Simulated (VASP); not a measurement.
# YCo5: how cutoff and mesh change the moments, part 2 of 2

How far do the magnetic moments of YCo5 depend on cutoff and mesh? The starting structure is a measured crystal structure from the Crystallography Open Database. The reference starts from ferromagnetic moments.

VASP 6.6.1.

Results so far: reference 1.56 μB on Co; a 4×4×4 mesh 1.54 μB on Co.

**4. Run with a 10×10×10 mesh (continued)**

Level of this step: PBEsol, spin-polarised from a ferromagnetic start; plane waves and PAW (Y_sv, Co) (VASP).

Parts of OUTCAR (step 4):

```text
  Total       -5.1630139     -5.1630139     -5.7146195      0.0000000      0.0000000      0.0000000
  in kB      -98.3629142    -98.3629142   -108.8718026      0.0000000      0.0000000      0.0000000
  external PRESSURE =    -101.8658770 kB  Pullay stress =       0.0000000 kB

 POSITION                                       TOTAL-FORCE (eV/Angst)
 -----------------------------------------------------------------------------------
      0.00000      0.00000      0.00000         0.000000      0.000000     -0.000000
     -1.23550      2.13995      1.98800         0.000000      0.000000     -0.000000
      1.23550      2.13995      1.98800         0.000000      0.000000     -0.000000
      2.47100      0.00000      1.98800         0.000000      0.000000     -0.000000
      2.47100      1.42663      0.00000         0.000000      0.000000     -0.000000
     -0.00000      2.85327      0.00000        -0.000000      0.000000      0.000000
 -----------------------------------------------------------------------------------
    total drift:                               -0.000000      0.000000     -0.000000

  FREE ENERGIE OF THE ION-ELECTRON SYSTEM (eV)
  ---------------------------------------------------
  free  energy   TOTEN  =       -45.8851985848 eV

  energy  without entropy=      -45.8818454533  energy(sigma->0) =      -45.88408087

 magnetization (x)
# of ion       s       p       d       f       tot
--------------------------------------------------
    1       -0.015  -0.078  -0.222  -0.002  -0.317
    2       -0.005  -0.035   1.577   0.000   1.537
    3       -0.005  -0.035   1.577   0.000   1.537
    4       -0.005  -0.035   1.577   0.000   1.537
    5        0.002  -0.039   1.543   0.000   1.506
    6        0.002  -0.039   1.543   0.000   1.506
--------------------------------------------------
tot         -0.027  -0.260   7.596  -0.002   7.307

[... 1 part as in an earlier step ...]

[... 2 further parts left out ...]
[key lines of the parts left out:]
E-fermi :   7.5591
```

A 10×10×10 mesh: the moments inside the Co spheres have a mean size of 1.52 μB, and the cell carries 7.10 μB, with no gap.

**5. Run with a cutoff of 430 eV**

Against step 2 the input has ENCUT = 430.

INCAR

```
SYSTEM = YCo5
PREC = Accurate
ENCUT = 430
EDIFF = 1E-06
NELM = 150
ISMEAR = 1
SIGMA = 0.1
LREAL = .FALSE.
ALGO = Normal
GGA = PS
NBANDS = 37
ISPIN = 2
MAGMOM = 0 2 2 2 2 2
LMAXMIX = 4
LORBIT = 11
LWAVE = .FALSE.
LCHARG = .FALSE.
KPAR = 4
```

POSCAR

```
YCo5
1.0
    4.9420000000      0.0000000000      0.0000000000
   -2.4710000000      4.2798975455      0.0000000000
    0.0000000000      0.0000000000      3.9760000000
Y Co
1 5
Direct
    0.0000000000      0.0000000000      0.0000000000
    0.0000000000      0.5000000000      0.5000000000
    0.5000000000      0.5000000000      0.5000000000
    0.5000000000      0.0000000000      0.5000000000
    0.6666666667      0.3333333333      0.0000000000
    0.3333333333      0.6666666667      0.0000000000
```

KPOINTS

```
Automatic mesh
0
Gamma
6 6 8
0 0 0
```

PAW data sets: Y_sv and Co (PBE family, release 64).

Started as:

```console
mpirun -np 4 vasp_std
```

Log:

```text
[... set-up lines as in an earlier step ...]
 entering main loop
       N       E                     dE             d eps       ncg     rms          rms(c)
DAV:   1     0.395937142567E+03    0.39594E+03   -0.22187E+04  5180   0.164E+03
DAV:   2    -0.189554387220E+02   -0.41489E+03   -0.40052E+03  5195   0.386E+02
DAV:   3    -0.511411359919E+02   -0.32186E+02   -0.28765E+02  5729   0.127E+02
DAV:   4    -0.531004037069E+02   -0.19593E+01   -0.19351E+01  8369   0.260E+01
[...]
DAV:  18    -0.458772581635E+02    0.13381E-04   -0.21205E-05  7263   0.819E-02    0.433E-02
DAV:  19    -0.458772543402E+02    0.38233E-05   -0.19929E-05  7565   0.628E-02    0.136E-02
DAV:  20    -0.458772540523E+02    0.28788E-06   -0.29401E-06  3873   0.186E-02
   1 F= -.45877254E+02 E0= -.45876302E+02  d E =-.285497E-02  mag=     7.2965
```

Elapsed: 76 s, on 4 MPI ranks of Intel Xeon Platinum 8375C at 2.90GHz (Ice Lake), shared host; peak memory 1.2 GiB.

Parts of OUTCAR (step 5):

```text
  Total       -4.8464224     -4.8464224     -5.6128386     -0.0000000      0.0000000      0.0000000
  in kB      -92.3313861    -92.3313861   -106.9327283     -0.0000000      0.0000000      0.0000000
  external PRESSURE =     -97.1985001 kB  Pullay stress =       0.0000000 kB

 POSITION                                       TOTAL-FORCE (eV/Angst)
 -----------------------------------------------------------------------------------
      0.00000      0.00000      0.00000         0.000000      0.000000      0.000000
     -1.23550      2.13995      1.98800         0.000000      0.000000      0.000000
      1.23550      2.13995      1.98800         0.000000      0.000000      0.000000
      2.47100      0.00000      1.98800         0.000000      0.000000      0.000000
      2.47100      1.42663      0.00000        -0.000000      0.000000      0.000000
     -0.00000      2.85327      0.00000        -0.000000      0.000000      0.000000
 -----------------------------------------------------------------------------------
    total drift:                                0.000000      0.000000      0.000000

  FREE ENERGIE OF THE ION-ELECTRON SYSTEM (eV)
  ---------------------------------------------------
  free  energy   TOTEN  =       -45.8772540523 eV

  energy  without entropy=      -45.8743990780  energy(sigma->0) =      -45.87630239

 magnetization (x)
# of ion       s       p       d       f       tot
--------------------------------------------------
    1       -0.013  -0.077  -0.214  -0.002  -0.306
    2       -0.004  -0.031   1.609   0.000   1.574
    3       -0.004  -0.031   1.609   0.000   1.574
    4       -0.004  -0.031   1.609   0.000   1.574
    5        0.003  -0.036   1.568   0.000   1.535
    6        0.003  -0.036   1.568   0.000   1.535
--------------------------------------------------
tot         -0.018  -0.242   7.750  -0.002   7.488

[... 1 part as in an earlier step ...]

[... 2 further parts left out ...]
[key lines of the parts left out:]
E-fermi :   7.5532
```

A cutoff of 430 eV: the moments inside the Co spheres have a mean size of 1.56 μB, and the cell carries 7.30 μB, with no gap.

**6. The runs compared**

| run | mean size of the moment on Y (μB) | mean size of the moment on Co (μB) | cell (μB) | gap on the mesh (eV) | core minutes |
| --- | --- | --- | --- | --- | --- |
| reference | 0.31 | 1.56 | 7.3 | none | 3.8 |
| a 4×4×4 mesh | 0.31 | 1.54 | 7.19 | none | 1.93 |
| a 10×10×10 mesh | 0.32 | 1.52 | 7.1 | none | 7.47 |
| a cutoff of 430 eV | 0.31 | 1.56 | 7.3 | none | 5.07 |

Core minutes are wall time times ranks of the run shown, on a shared host.

**7. What came out**

* mean size of the moment on Co, reference: 1.56 μB
* mean size of the moment on Co, a 4×4×4 mesh: 1.54 μB
* mean size of the moment on Co, a 10×10×10 mesh: 1.52 μB
* mean size of the moment on Co, a cutoff of 430 eV: 1.56 μB

In words: The Co moment is 1.56 μB in the reference and moves most with a 10×10×10 mesh, by -0.034 μB. On finer settings it changes by -0.034 μB with a 10×10×10 mesh. The functional and the magnetic order aren't tested here. Further runs on this material are not shown.

[Lines on the potential files, build, host, timing and source positions are cut from VASP's logs without a mark.]

[Logs are printed without paths, hosts, clocks, repeated set-up lines and the standing remarks that a program may print on its own settings, such as how far it seeks lower states.]

[Hosts, paths, dates, database ids (printed as entryN), source tags and the programs' standing remarks are cut or masked in the printed files.]
